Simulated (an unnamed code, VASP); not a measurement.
# SnPHO3 in two plane-wave programs, part 2 of 2

One calculation is typed for both programs; each brings its own data sets. How far apart do they land? The cell is taken from a series of runs on this material, whose earlier steps may have relaxed, scaled, displaced or heated it; both programs get it as it stands.

VASP 6.6.1 and the unnamed code.

So far: The structure; VASP: G0W0 gap, PBE.

## (3) the unnamed code: G0W0 gap, PBE

Level of this step: the unnamed code beside VASP: G0W0 on Kohn-Sham DFT, plane waves, PBE (unnamed code).

The unnamed code runs on its PAW soft_1 files.

The same cell, functional and mesh now go to the unnamed code, which takes its cutoff from its data sets.

input.yaml

```yaml
crystal:
  lattice:
    - [3.679364, -6.420336, 0.0]
    - [3.679364, 6.420336, 0.0]
    - [-2.5027100285, 0.0, 4.1767592021]
  atoms:
    - { symbol: Sn, position: [0.0206152378, 0.7344358247, 0.9146505338] }
    - { symbol: Sn, position: [0.7344358247, 0.0206152378, 0.4146505338] }
    - { symbol: H, position: [0.4304362591, 0.3092148855, 0.9154948926] }
    - { symbol: H, position: [0.3092148855, 0.4304362591, 0.4154948926] }
    - { symbol: P, position: [0.6465182863, 0.3654188947, 0.1135273913] }
    - { symbol: P, position: [0.3654188947, 0.6465182863, 0.6135273913] }
    - { symbol: O, position: [0.7653839386, 0.5941433197, 0.4189270721] }
    - { symbol: O, position: [0.5941433197, 0.7653839386, 0.9189270721] }
    - { symbol: O, position: [0.5741616461, 0.1484765519, 0.1705485643] }
    - { symbol: O, position: [0.1484765519, 0.5741616461, 0.6705485643] }
    - { symbol: O, position: [0.7914425606, 0.4004725949, 0.9237215459] }
    - { symbol: O, position: [0.4004725949, 0.7914425606, 0.4237215459] }
kpoints:
  mp_grid: { grid: [2, 2, 4] }
hamiltonian:
  xc: pbe
  pseudopotentials: { kind: paw, paw: { folder: soft_1 } }
scf:
  occupations: { method: fixed }
gw:
  n_empty_bands: 659
  ecut_chi: 140
  qp_bands: [v4, c4]
  qp_kpoints: band_edges
  screening: { model: contour_deformation }
```

Started as:

```sh
$ dft run input.yaml --threads 2 --pin off --max-ram 92160MiB --backend cuda --events-out ev --progress --plain --runs-dir out --devices 1 --max-vram 13GiB
```

Numbers of over 12 decimals in the logs are rounded to 6 here.

What it wrote:

```text
GPUs: using 1 of 1 available (devices: 1).
Engine: dft, x86_64-unknown-linux-gnu
Pseudopotentials: kind: paw
Pseudopotential: Sn, paw, valence charge 14, recommended cutoff 420 eV (normal), soft_1/Sn.paw
Pseudopotential: H, paw, valence charge 1, recommended cutoff 420 eV (normal), soft_1/H.paw
Pseudopotential: P, paw, valence charge 5, recommended cutoff 420 eV (normal), soft_1/P.paw
Pseudopotential: O, paw, valence charge 6, recommended cutoff 420 eV (normal), soft_1/O.paw
Functional definition: PBE
  parameter kappa = 0.804
  parameter beta = 0.066725
  exchange = pbe_x(kappa = kappa, mu = beta*pi^2/3)
  correlation = pbe_c(beta = beta)
device memory: the entry about to start is reckoned to put 2.5 GiB on a device that reports 57.3 GiB free (of which the cap on the GPU budget leaves the run 13.0 GiB)
GPU FFT provider: cuFFT
GPU libraries: cuBLAS 13.8.2, cuFFT 12.4.0, cuSOLVER 12.3.4
Crystal: 12 atoms, lattice volume = 197.333 Å³
Basis set: ecut = 420 eV, 3841 PW (Γ)
Bands: 50, of which v1, the nominal top of the filled ones, is band 38 counted from 1 (37 counted from 0)
Symmetry: 2 space group operations
Space group: Cc (ITA 9), of the structure as read, at distance tolerance 5.8e-5 Å
k-points: 9 of 16 (time reversal used)
Non-local potential: Sn, projectors of the file, l = 0: 2, l = 1: 2, l = 2: 2, l = 3: 1
Non-local potential: H, projectors of the file, l = 0: 2, l = 1: 1
Non-local potential: P, projectors of the file, l = 0: 2, l = 1: 2, l = 2: 1
Non-local potential: O, projectors of the file, l = 0: 2, l = 1: 2, l = 2: 1
PAW form: soft (Blöchl's): semilocal exchange-correlation on the pseudo side does not see the compensation charge
PAW one-centre angular grid: Sn, 590 points (default); XC on 64 Gauss nodes
PAW one-centre angular grid: H, 110 points (default); XC on 64 Gauss nodes
PAW one-centre angular grid: P, 110 points (default); XC on 64 Gauss nodes
PAW one-centre angular grid: O, 110 points (default); XC on 64 Gauss nodes
Initial density: superposition of atomic densities (chi_scale 0.1, normalization cell, long waves kept (reshape's long-wave potential 0.30 eV rms))
Initial wavefunctions: pseudopotential atomic-orbital guess
GPU buffer pool allocated for 90000 grid points (all kernels)
GPU transforms: local potential and band sums: pruned to the plane-wave sphere, on 50×50×36
Functional: x = pbe(κ = 0.804, μ = 0.219515), c = pbe(β = 0.066725)
SCF iter   1: F=—  HF=-17002.480156 eV  |F-HF|=—  |Δ(HF+E_count)|=         —  Δρ=7.37e-2  dr2=9.61e0  ethr=3.10e-3  ⟨swp⟩=5.2  Hψ=1770  notcnv=0  defer=78
preconditioner: auto → Resta (q_TF=auto, 2.327 Å⁻¹)  ε∞=2.7  [insulator: Δε(μ)=4.238 eV  Ē_g=17.791 eV  n_scr=42 (ndim 8)  ℏωp=23.0 eV  f_vac=0.098  ε∞_Penn≈2.7]
SCF iter   2: F=—  HF=-17000.031714 eV  |F-HF|=—  |Δ(HF+E_count)|=    2.45e0  Δρ=3.41e-2  dr2=1.64e0  ethr=3.10e-3  ⟨swp⟩=3.0  Hψ=936  notcnv=0  defer=89
SCF iter   3: F=—  HF=-16999.706430 eV  |F-HF|=—  |Δ(HF+E_count)|=   3.25e-1  Δρ=1.40e-2  dr2=3.65e-1  ethr=2.16e-3  ⟨swp⟩=3.8  Hψ=744  notcnv=0  defer=90
SCF iter   4: F=—  HF=-16999.647846 eV  |F-HF|=—  |Δ(HF+E_count)|=   5.86e-2  Δρ=3.36e-3  dr2=1.75e-2  ethr=4.80e-4  ⟨swp⟩=2.2  Hψ=724  notcnv=0  defer=90
SCF iter   5: F=—  HF=-16999.655583 eV  |F-HF|=—  |Δ(HF+E_count)|=   7.74e-3  Δρ=8.83e-4  dr2=1.58e-3  ethr=2.30e-5  ⟨swp⟩=3.0  Hψ=631  notcnv=0  defer=90
SCF iter   6: F=—  HF=-16999.657586 eV  |F-HF|=—  |Δ(HF+E_count)|=   2.00e-3  Δρ=8.40e-4  dr2=1.18e-3  ethr=2.08e-6  ⟨swp⟩=2.2  Hψ=691  notcnv=0  defer=90
SCF iter   7: F=—  HF=-16999.657505 eV  |F-HF|=—  |Δ(HF+E_count)|=   8.10e-5  Δρ=1.66e-4  dr2=4.74e-5  ethr=1.56e-6  ⟨swp⟩=2.0  Hψ=667  notcnv=0  defer=85
SCF iter   8: F=—  HF=-16999.657571 eV  |F-HF|=—  |Δ(HF+E_count)|=   6.67e-5  Δρ=3.57e-5  dr2=2.73e-6  ethr=6.24e-8  ⟨swp⟩=2.4  Hψ=668  notcnv=0  defer=80
SCF iter   9: F=—  HF=-16999.657579 eV  |F-HF|=—  |Δ(HF+E_count)|=   7.37e-6  Δρ=3.00e-5  dr2=1.46e-6  ethr=3.60e-9  ⟨swp⟩=2.2  Hψ=686  notcnv=0  defer=83
SCF iter  10: F=-16999.657579 eV  HF=-16999.657579 eV  |F-HF|=9.40e-8  |Δ(HF+E_count)|=   6.57e-8  Δρ=6.52e-6  dr2=8.03e-8  ethr=1.32e-10  ⟨swp⟩=14.4  Hψ=2648  notcnv=0
SCF 1 converged in 10 iterations: F = -16999.657579 eV  dr2 = 8.03e-8
  greatest PAW one-centre occupation: 0.993 electrons in one spin orbital (limit 2), on the Sn atom at site 1 (counted from 0), in its partial waves of l = 2
device memory: the entry about to start is reckoned to put 3.1 GiB on a device that reports 56.9 GiB free (of which the cap on the GPU budget leaves the run 13.0 GiB)
NSCF: frozen V_eff on 9 k-points
the band table was solved once the SCF had ended and its energy, with any forces and stress, was formed, with the checks that follow a solve (1976 applications of the Hamiltonian). They found nothing against the state; the energy, forces and stress were not computed again (output.eigenvalues in the input reference)
[...]
E_smearing   = -0.000000  (= −TS)
  E_closure    = -0.000000  (closes the sum)
  Σ components = -16999.657579   (vs F -16999.657579, Δ=0.00e0)
--- Band table (eV; the first three rows and the last of 9) ---
  k-point 0: bands = [... 34 lower, 1.6901, 1.8049, 2.5125, 3.1916, 7.1036, 8.1070, 8.4196, 8.6030, ... 8 higher]
  k-point 1: bands = [... 34 lower, 1.6511, 2.0460, 2.3737, 2.9459, 7.1131, 7.9291, 8.1982, 8.8413, ... 8 higher]
  k-point 2: bands = [... 34 lower, 2.0013, 2.0013, 2.5289, 2.5289, 7.1502, 7.1502, 8.5933, 8.5933, ... 8 higher]
  k-point 8: bands = [... 34 lower, 2.0568, 2.0568, 2.5086, 2.5086, 7.1713, 7.1713, 8.2658, 8.2658, ... 8 higher]
--- G₀W₀: contour deformation, 6 samples at zero and on the imaginary axis and 1 off it, 16 q-points, 659 empty bands' worth ---
  eigenvalues of the whole cell's RPA ε∞ on this k-mesh (on a slab, of 1 + 4πα/V) = 2.9120, 2.9499, 3.1656; static W/v taken at q = 0 is 0.332162
  bands read: the sum over 697 bands ends inside a degenerate multiplet in 2 slots, whose members it reads at an even weight; the widest, k=2: bands 697 to 698 (counted from 1) at 1/2 each
  gw.qp_kpoints: band_edges: 9 of 9 stored k-points solved, in 1 pass; an edge of the gap read off the rows below is read off those points alone
    ik  band        ε_KS         Σx   Σc(E_QP)       V_xc       Z   E_QP_lin       E_QP  E_QP is
     0    35      1.6901   -24.4315     4.0618   -19.1102  0.7591     0.4038     0.4306  root
     0    36      1.8049   -25.1503     4.4885   -19.4553  0.7503     0.5720     0.5984  root
     0    37      2.5125   -21.3670     2.7042   -17.3894  0.7794     1.2161     1.2392  root
     0    38      3.1916   -20.6553     2.0017   -17.5061  0.7876     2.0283     2.0440  root
     0    39      7.1036    -7.2180    -3.4214   -11.3710  0.8246     7.8410     7.8352  root
     0    40      8.1070    -8.8399    -3.5084   -13.2400  0.8097     9.0084     8.9987  root
     0    41      8.4196    -8.3083    -3.7044   -12.9171  0.8120     9.3344     9.3240  root
     0    42      8.6030    -7.3573    -3.7208   -11.9327  0.8106     9.4678     9.4576  root
     1    35      1.6511   -24.7080     4.2024   -19.2683  0.7550     0.3866     0.4138  root
     1    36      2.0460   -25.5505     4.4533   -19.9342  0.7517     0.8594     0.8829  root
     1    37      2.3737   -20.7066     2.5414   -16.8822  0.7811     1.0672     1.0907  root
     1    38      2.9459   -20.7932     2.1933   -17.4227  0.7849     1.7512     1.7688  root
     1    39      7.1131    -7.5236    -3.4454   -11.7158  0.8222     7.8660     7.8599  root
     1    40      7.9291    -7.3901    -3.4193   -11.5577  0.8146     8.6842     8.6773  root
     1    41      8.1982    -8.0397    -3.6310   -12.5480  0.8138     9.0850     9.0755  root
     1    42      8.8413    -8.6770    -3.6972   -13.3292  0.8103     9.8082     9.7963  root
     2    35      2.0013   -24.5485     4.0039   -19.3562  0.7575     0.7890     0.8129  root
     2    36      2.0013   -24.5485     4.0039   -19.3562  0.7575     0.7890     0.8129  root
     2    37      2.5289   -21.3906     2.6446   -17.5305  0.7783     1.2924     1.3134  root
     2    38      2.5289   -21.3906     2.6446   -17.5305  0.7783     1.2924     1.3134  root
     2    39      7.1502    -7.1844    -3.2812   -11.1423  0.8224     7.8318     7.8269  root
     2    40      7.1502    -7.1844    -3.2812   -11.1423  0.8224     7.8318     7.8269  root
     2    41      8.5933    -8.0747    -3.7022   -12.6811  0.8115     9.5080     9.4974  root
     2    42      8.5933    -8.0747    -3.7022   -12.6811  0.8115     9.5080     9.4974  root
[...]
8    35      2.0568   -24.8414     4.1518   -19.4886  0.7565     0.8313     0.8558  root
     8    36      2.0568   -24.8414     4.1518   -19.4886  0.7565     0.8313     0.8558  root
     8    37      2.5086   -20.8139     2.3806   -17.2104  0.7815     1.2649     1.2857  root
     8    38      2.5086   -20.8139     2.3806   -17.2104  0.7815     1.2649     1.2857  root
     8    39      7.1713    -7.2324    -3.2448   -11.1573  0.8237     7.8564     7.8514  root
     8    40      7.1713    -7.2324    -3.2448   -11.1573  0.8237     7.8564     7.8514  root
     8    41      8.2658    -8.1823    -3.6289   -12.6954  0.8123     9.1599     9.1500  root
     8    42      8.2658    -8.1823    -3.6289   -12.6954  0.8123     9.1599     9.1500  root
```

Wall time 28 s (1 × NVIDIA H100 80GB HBM3 (shared by up to 6 runs) with 2 threads of AMD EPYC 7R13 (Zen 3), shared host); peak memory 2.2 GiB.

## (4) Differences

Known differences besides the potentials themselves: fixed occupations in the unnamed code, narrow Gaussian smearing in VASP; the cutoff is 420 eV in the unnamed code and 440 eV in VASP; VASP leaves aspherical gradient terms in its spheres out (LASPH is not set), the unnamed code keeps them; the unnamed code integrates over frequency by contour deformation, VASP on a grid of NOMEGA points; the unnamed code's G0W0 levels solve the quasiparticle equation, VASP's are linearised. Total energies have different zeros and are not compared.

Compared:

```tsv
quantity	unnamed code	VASP	difference
G0W0 gap on the mesh (eV)	5.78	5.79	-0.01
Kohn-Sham gap under it (eV)	3.91	3.91	0.00
```

## (5) Summary of results

```yaml
difference_in_g0w0_gap_on_the_mesh_g0w0_gap_pbe: -0.011 eV
```

In words: The difference in G0W0 gap on the mesh is -0.011 eV (G0W0 gap, PBE). How closely two codes agree says nothing of how well the functional describes the real material.

[Lines on the potential files, build, host, timing and source positions are cut from VASP's logs without a mark.]

[Logs are printed without paths, hosts, clocks, repeated set-up lines and the standing remarks that a program may print on its own settings, such as how far it seeks lower states.]

[Hosts, paths, dates, database ids (printed as entryN), source tags and the programs' standing remarks are cut or masked in the printed files.]

[VASP runs that did not converge can be left out without a line of their own.]
